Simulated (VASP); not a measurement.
# Te2W in VASP: a series of runs

The runs below take Te2W through single point, with PBE.

All numbers are computed with VASP 6.6.1; they aren't measurements. Logs are shortened: lines on timing, memory, paths and dates and some standing lists are left out, and cuts for length are marked.

## 1. The slab as given

The cell holds a slab with vacuum, 3 atoms: a = 3.561 Å, b = 3.561 Å, c = 18.587 Å, α = 90.00°, β = 90.00°, γ = 120.00°.

## 2. Single point, PBE

File INCAR:

```
SYSTEM = Te2W
ALGO     = Normal         ! electronic algorithm
DIPOL    = 0.5 0.5 0.500
EDIFF    = 1E-7           ! SCF threshold, eV
ENCUT    = 460            ! plane-wave cutoff, eV
GGA      = PE             ! functional
IDIPOL   = 3            
ISIF     = 2              ! what is computed and relaxed
ISMEAR   = 0              ! smearing method
LASPH    = .TRUE.         ! aspherical terms in the spheres
LCHARG   = .FALSE.        ! write CHGCAR
LDIPOL   = .TRUE.       
LREAL    = .FALSE.        ! projectors in reciprocal space
LVACPOTAV= .TRUE.       
LVHAR    = .TRUE.       
LWAVE    = .FALSE.        ! write WAVECAR
NBANDS   = 24             ! bands
NELM     = 120            ! most SCF steps
PREC     = Accurate       ! precision mode
SIGMA    = 0.05           ! smearing width, eV
```

File KPOINTS:

```
k-points
0
G
  7 7 1
  0 0 0
```

File POSCAR:

```
Te2W
1.0
    3.5605951600      0.0000000000      0.0000000000
   -1.7802975800      3.0835658600      0.0000000000
    0.0000000000      0.0000000000     18.5865735768
Te W
2 1
Direct
    0.3333333333      0.6666666667      0.4035170855
    0.3333333333      0.6666666667      0.5964829145
    0.0000000000      0.0000000000      0.5000000000
```

Potentials or basis: VASP PAW PBE potentials, release 64 (Te, W_sv).

On the command line:

```
cat potpaw_PBE.64/Te/POTCAR potpaw_PBE.64/W_sv/POTCAR > POTCAR
mpirun -np 1 vasp_std > vasp.out
```

OUTCAR:

```text
SYSTEM = Te2W
   EDIFF = 1E-7
   ENCUT = 460
   GGA = PE
   ISIF = 2
   ISMEAR = 0
   LASPH = .TRUE.
   LREAL = .FALSE.
   NELM = 120
   PREC = Accurate

 Found      8 irreducible k-points:

 Following reciprocal coordinates:
            Coordinates               Weight
  0.000000  0.000000  0.000000      1.000000
  0.142857 -0.000000  0.000000      6.000000
  0.285714  0.000000  0.000000      6.000000
  0.428571 -0.000000  0.000000      6.000000
  0.142857  0.142857  0.000000      6.000000
  0.285714  0.142857  0.000000     12.000000
   k-points           NKPTS =      8   k-points in BZ     NKDIM =      8   number of bands    NBANDS=     24
   number of dos      NEDOS =    301   number of ions     NIONS =      3
   total plane-waves  NPLWV = 109760
   dimension x,y,z NGX =    28 NGY =   28 NGZ =  140
   dimension x,y,z NGXF=    56 NGYF=   56 NGZF=  280
   ions per type =               2   1
   NGX,Y,Z   is equivalent  to a cutoff of  13.07, 13.07, 12.52 a.u.
   NGXF,Y,Z  is equivalent  to a cutoff of  26.15, 26.15, 25.04 a.u.
 SYSTEM =  Te2W
   PREC   = accura    normal or accurate (medium, high low for compatibility)
   ISTART =      0    job   : 0-new  1-cont  2-samecut
   ICHARG =      2    charge: 1-file 2-atom 10-const
   ISPIN  =      1    spin polarized calculation?
   LNONCOLLINEAR =      F non collinear calculations
   LSORBIT =      F    spin-orbit coupling
   LASPH  =      T    aspherical Exc in radial PAW
   ENCUT  =  460.0 eV  33.81 Ry    5.81 a.u.   6.23  6.23 32.50*2*pi/ulx,y,z
   NELM   =    120;   NELMIN=  2; NELMDL= -5     # of ELM steps
   EDIFF  = 0.1E-06   stopping-criterion for ELM
   LREAL  =      F    real-space projection
   EDIFFG = 0.1E-05   stopping-criterion for IOM
   NSW    =      0    number of steps for IOM
   IBRION =     -1    ionic relax: 0-MD 1-quasi-New 2-CG
   NFREE  =      0    steps in history (QN), initial steepest desc. (CG)
   ISIF   =      2    stress and relaxation
   ISYM   =      2    0-nonsym 1-usesym 2-fastsym
   POTIM  = 0.5000    time-step for ionic-motion
   TEBEG  =    0.0;   TEEND  =   0.0 temperature during run
   PSTRESS=    0.0 pullay stress
   NELECT =      26.0000    total number of electrons
   NUPDOWN=      -1.0000    fix difference up-down
   EMIN   =  10.00;   EMAX   =-10.00  energy-range for DOS
   EFERMI =   0.00;   METHOD = LEGACY
   ISMEAR =     0;   SIGMA  =   0.05  broadening in eV -4-tet -1-fermi 0-gaus
   EFERMI_NEDOS =   21; number of points for ismear=-14 and -15
   IALGO  =     38    algorithm
   IMIX   =      4    mixing-type and parameters
     AMIX     =   0.40;   BMIX     =  1.00
     AMIX_MAG =   1.60;   BMIX_MAG =  1.00
  volume/ion in A,a.u.               =      68.02       459.04
  Fermi-wavevector in a.u.,A,eV,Ry     =   0.823773  1.556705  9.232940  0.678602
  Thomas-Fermi vector in A             =   1.935342
   LORBIT       =      0    0 simple, 1 ext, 2 COOP (PROOUT), +10 PAW based schemes
   GGA     = PE    functional components
   LHFCALC =     F    Hartree Fock is set to
   AEXX    =    0.0000 exact exchange contribution
   IVDW    =     0    specifies the selected vdW correction
   LEPSILON=     F    determine dielectric tensor
   LRPA    =     F    only Hartree local field effects (RPA)
 non-spin polarized calculation
 Gauss-broadening in eV      SIGMA  =   0.05
  energy-cutoff  :      460.00
  volume of cell :      204.07
 maximum number of plane-waves:      4625
 NGX is ok and might be reduce to    28
   NGX = 13   NGY = 13   NGZ = 65

 dipolmoment           0.000000      0.000000      0.000000 electrons x Angstroem

 number of electron      25.9999998 magnetization

 dipolmoment           0.000000      0.000000     -0.000000 electrons x Angstroem

 Free energy of the ion-electron system (eV)
  ---------------------------------------------------
  ext. energy  EPLUGINS =         0.00000000
  ---------------------------------------------------
  free energy    TOTEN  =       -19.43007386 eV

  energy without entropy =      -19.43007386  energy(sigma->0) =      -19.43007386

 E-fermi :   0.1836     XC(G=0):  -4.4974

 val. band max:       -0.2944590446   @ k =   0.2857   0.2857   0.0000
 cond. band min:       1.2329792486   @ k =   0.2857   0.2857   0.0000
 fundamental gap:      1.5274382932
 Fermi energy:         0.1836167426

 k-point     1 :       0.0000    0.0000    0.0000
  band No.  band energies     occupation
      1     -74.0171      2.00000
      2     -38.2207      2.00000
      3     -38.1996      2.00000
      4     -38.1996      2.00000
      5     -13.0965      2.00000
      6     -11.8689      2.00000
      7      -5.6358      2.00000
      8      -1.9738      2.00000
      9      -1.9738      2.00000
     10      -1.9652      2.00000
     11      -1.0387      2.00000
     12      -1.0387      2.00000
     13      -0.5291      2.00000
     14       2.9790      0.00000
     15       2.9790      0.00000
     16       3.2770      0.00000
     17       3.2770      0.00000
     18       3.8486      0.00000
     19       4.3382      0.00000
     20       4.9877      0.00000
     21       5.7534      0.00000
     22       6.8057      0.00000
     23       7.7082      0.00000
     24       7.7574      0.00000

 k-point     2 :       0.1429   -0.0000    0.0000
  band No.  band energies     occupation
      1     -74.0165      2.00000
      2     -38.2177      2.00000
      3     -38.2170      2.00000
      4     -38.2039      2.00000
      5     -12.8078      2.00000
      6     -11.6860      2.00000
      7      -5.3093      2.00000
      8      -2.6936      2.00000
      9      -2.4252      2.00000
     10      -1.7406      2.00000
     11      -1.4203      2.00000
     12      -1.0412      2.00000
     13      -0.6082      2.00000
     14       2.1374      0.00000
     15       2.3146      0.00000
     16       2.7622      0.00000
     17       3.2925      0.00000
     18       4.3041      0.00000
     19       4.6786      0.00000
     20       5.4691      0.00000
     21       6.5655      0.00000
     22       7.1069      0.00000
     23       7.4406      0.00000
     24       8.1694      0.00000

 k-point     3 :       0.2857    0.0000    0.0000
  band No.  band energies     occupation
      1     -74.0152      2.00000
      2     -38.2584      2.00000
      3     -38.2136      2.00000
      4     -38.2086      2.00000
      5     -12.0327      2.00000
      6     -11.2038      2.00000
      7      -4.6544      2.00000
      8      -4.0837      2.00000
      9      -3.5117      2.00000
     10      -2.0893      2.00000
     11      -1.5386      2.00000
     12      -1.1820      2.00000
     13      -1.0873      2.00000
     14       1.5434      0.00000
     15       1.9840      0.00000
     16       2.5147      0.00000
     17       3.7262      0.00000
     18       4.9245      0.00000
     19       5.5558      0.00000
     20       5.5643      0.00000
     21       6.4290      0.00000
     22       6.6409      0.00000
     23       7.6338      0.00000
     24       7.9661      0.00000

 k-point     4 :       0.4286   -0.0000    0.0000
  band No.  band energies     occupation
      1     -74.0142      2.00000
      2     -38.2907      2.00000
      3     -38.2214      2.00000
      4     -38.2018      2.00000
      5     -11.1735      2.00000
      6     -10.7031      2.00000
      7      -5.7654      2.00000
      8      -4.6252      2.00000
      9      -3.7487      2.00000
     10      -2.5195      2.00000
     11      -1.7902      2.00000
     12      -1.1421      2.00000
     13      -0.7263      2.00000
     14       1.6386      0.00000
     15       1.8151      0.00000
     16       3.2542      0.00000
     17       3.3233      0.00000
     18       3.9053      0.00000
     19       5.6547      0.00000
     20       6.0318      0.00000
     21       6.7605      0.00000
     22       7.3001      0.00000
     23       7.8882      0.00000
     24       7.8936      0.00000

 k-point     5 :       0.1429    0.1429    0.0000
  band No.  band energies     occupation
      1     -74.0156      2.00000
      2     -38.2446      2.00000
      3     -38.2134      2.00000
      4     -38.2109      2.00000
      5     -12.2725      2.00000
      6     -11.3503      2.00000
      7      -4.7383      2.00000
      8      -3.6842      2.00000
      9      -2.9619      2.00000
     10      -2.4405      2.00000
     11      -1.6487      2.00000
     12      -1.0018      2.00000
     13      -0.7658      2.00000
     14       1.5051      0.00000
     15       1.9963      0.00000
     16       2.0580      0.00000
     17       3.6125      0.00000
     18       4.9109      0.00000
     19       5.3317      0.00000
     20       6.0899      0.00000
     21       6.7150      0.00000
     22       7.5974      0.00000
     23       7.9178      0.00000
     24       8.1251      0.00000

 k-point     6 :       0.2857    0.1429    0.0000
  band No.  band energies     occupation
      1     -74.0144      2.00000
      2     -38.2760      2.00000
      3     -38.2273      2.00000
      4     -38.2033      2.00000
      5     -11.4164      2.00000
      6     -10.8316      2.00000
      7      -5.0580      2.00000
      8      -4.1427      2.00000
      9      -3.8511      2.00000
     10      -2.8679      2.00000
     11      -2.1851      2.00000
     12      -1.4827      2.00000
     13      -0.6093      2.00000
     14       1.4107      0.00000
     15       1.8127      0.00000
     16       2.4781      0.00000
     17       3.7506      0.00000
     18       4.8197      0.00000
     19       5.9248      0.00000
     20       6.2889      0.00000
     21       7.1454      0.00000
     22       7.4922      0.00000
     23       7.5537      0.00000
     24       8.2504      0.00000

 [... further k-points ...]

------------------------ aborting loop because EDIFF is reached ----------------------------------------

  FORCE on cell =-STRESS in cart. coord.  units (eV):
  Direction    XX          YY          ZZ          XY          YZ          ZX
  --------------------------------------------------------------------------------------
  -------------------------------------------------------------------------------------
  Total        0.3625505      0.3625505      1.0718405      0.0000000     -0.0000000     -0.0000000
  in kB        2.8464521      2.8464521      8.4152223      0.0000000     -0.0000000     -0.0000000
  external PRESSURE =       4.7027088 kB  Pullay stress =       0.0000000 kB

 VOLUME and BASIS-vectors are now :
 -----------------------------------------------------------------------------
  energy-cutoff  :      460.00
  volume of cell :      204.07
      direct lattice vectors                 reciprocal lattice vectors
     3.560595160  0.000000000  0.000000000     0.280851924  0.162149934  0.000000000
    -1.780297580  3.083565860  0.000000000     0.000000000  0.324299868  0.000000000
     0.000000000  0.000000000 18.586573577     0.000000000  0.000000000  0.053802278

 POSITION                                       TOTAL-FORCE (eV/Angst)
 -----------------------------------------------------------------------------------
     -0.00000      2.05571      7.50000         0.000000      0.000000     -0.302635
     -0.00000      2.05571     11.08657         0.000000      0.000000      0.302635
      0.00000      0.00000      9.29329        -0.000000     -0.000000      0.000000
 -----------------------------------------------------------------------------------
    total drift:                                0.000000     -0.000000     -0.000000

  FREE ENERGIE OF THE ION-ELECTRON SYSTEM (eV)
  ---------------------------------------------------
  free  energy   TOTEN  =       -19.4300738564 eV

  energy  without entropy=      -19.4300738564  energy(sigma->0) =      -19.43007386

 vacuum level on the upper side and lower side of the slab         4.650         4.650
```

Wall time 46 s (1 thread of AMD EPYC 9R14 (Zen 4), shared host); peak memory 0.28 GiB.

These settings aren't checked as converged: the numbers below hold their error.

What came out:

```
Free energy                            : -19.4301 eV
Largest force                          : 0.303 eV/Å
Band gap on the k mesh                 : 1.53 eV, direct
Ionisation potential of the upper face : 4.94 eV
```

Caveat: spin-orbit coupling is left out, which moves the levels of the heavy elements.

## 3. Single point, PBE

This run uses another cell than the first one, of 79.00 Å³/atom, 1.161 times its volume.

INCAR is that of step 2.

KPOINTS is that of step 2.

File POSCAR:

```
Te2W
1.0
    3.5605951600      0.0000000000      0.0000000000
   -1.7802975800      3.0835658600      0.0000000000
    0.0000000000      0.0000000000     21.5865735768
Te W
2 1
Direct
    0.3333333333      0.6666666667      0.4169258251
    0.3333333333      0.6666666667      0.5830741749
    0.0000000000      0.0000000000      0.5000000000
```

Potentials or basis: VASP PAW PBE potentials, release 64 (Te, W_sv).

On the command line:

```
cat potpaw_PBE.64/Te/POTCAR potpaw_PBE.64/W_sv/POTCAR > POTCAR
mpirun -np 1 vasp_std > vasp.out
```

It took 53 s on 1 thread of AMD EPYC 9R14 (Zen 4), shared host; peak memory 0.32 GiB.

These settings aren't checked as converged: the numbers below hold their error.

What came out:

```yaml
Free_energy: -19.4297 eV
Largest_force: 0.303 eV/Å
Band_gap_on_the_k_mesh: 1.53 eV, direct
Ionisation_potential_of_the_upper_face: 4.94 eV
```

Caveat: spin-orbit coupling is left out, which moves the levels of the heavy elements.

## 4. Single point, PBE

INCAR is that of step 3.

File KPOINTS:

```
k-points
0
G
  9 9 1
  0 0 0
```

File POSCAR:

```
Te2W
1.0
    3.5605951600      0.0000000000      0.0000000000
   -1.7802975800      3.0835658600      0.0000000000
    0.0000000000      0.0000000000     18.5865735768
Te W
2 1
Direct
    0.3333333333      0.6666666667      0.4035170855
    0.3333333333      0.6666666667      0.5964829145
    0.0000000000      0.0000000000      0.5000000000
```

On the command line:

```
cat potpaw_PBE.64/Te/POTCAR potpaw_PBE.64/W_sv/POTCAR > POTCAR
mpirun -np 1 vasp_std > vasp.out
```

Wall time 65 s (1 thread of AMD EPYC 9R14 (Zen 4), shared host); peak memory 0.29 GiB.

These settings aren't checked as converged: the numbers below hold their error.

Results:

* Free energy: -19.4293 eV
* Largest force: 0.305 eV/Å
* Band gap on the k mesh: 1.02 eV, direct
* Ionisation potential of the upper face: 4.73 eV

Caveat: spin-orbit coupling is left out, which moves the levels of the heavy elements.
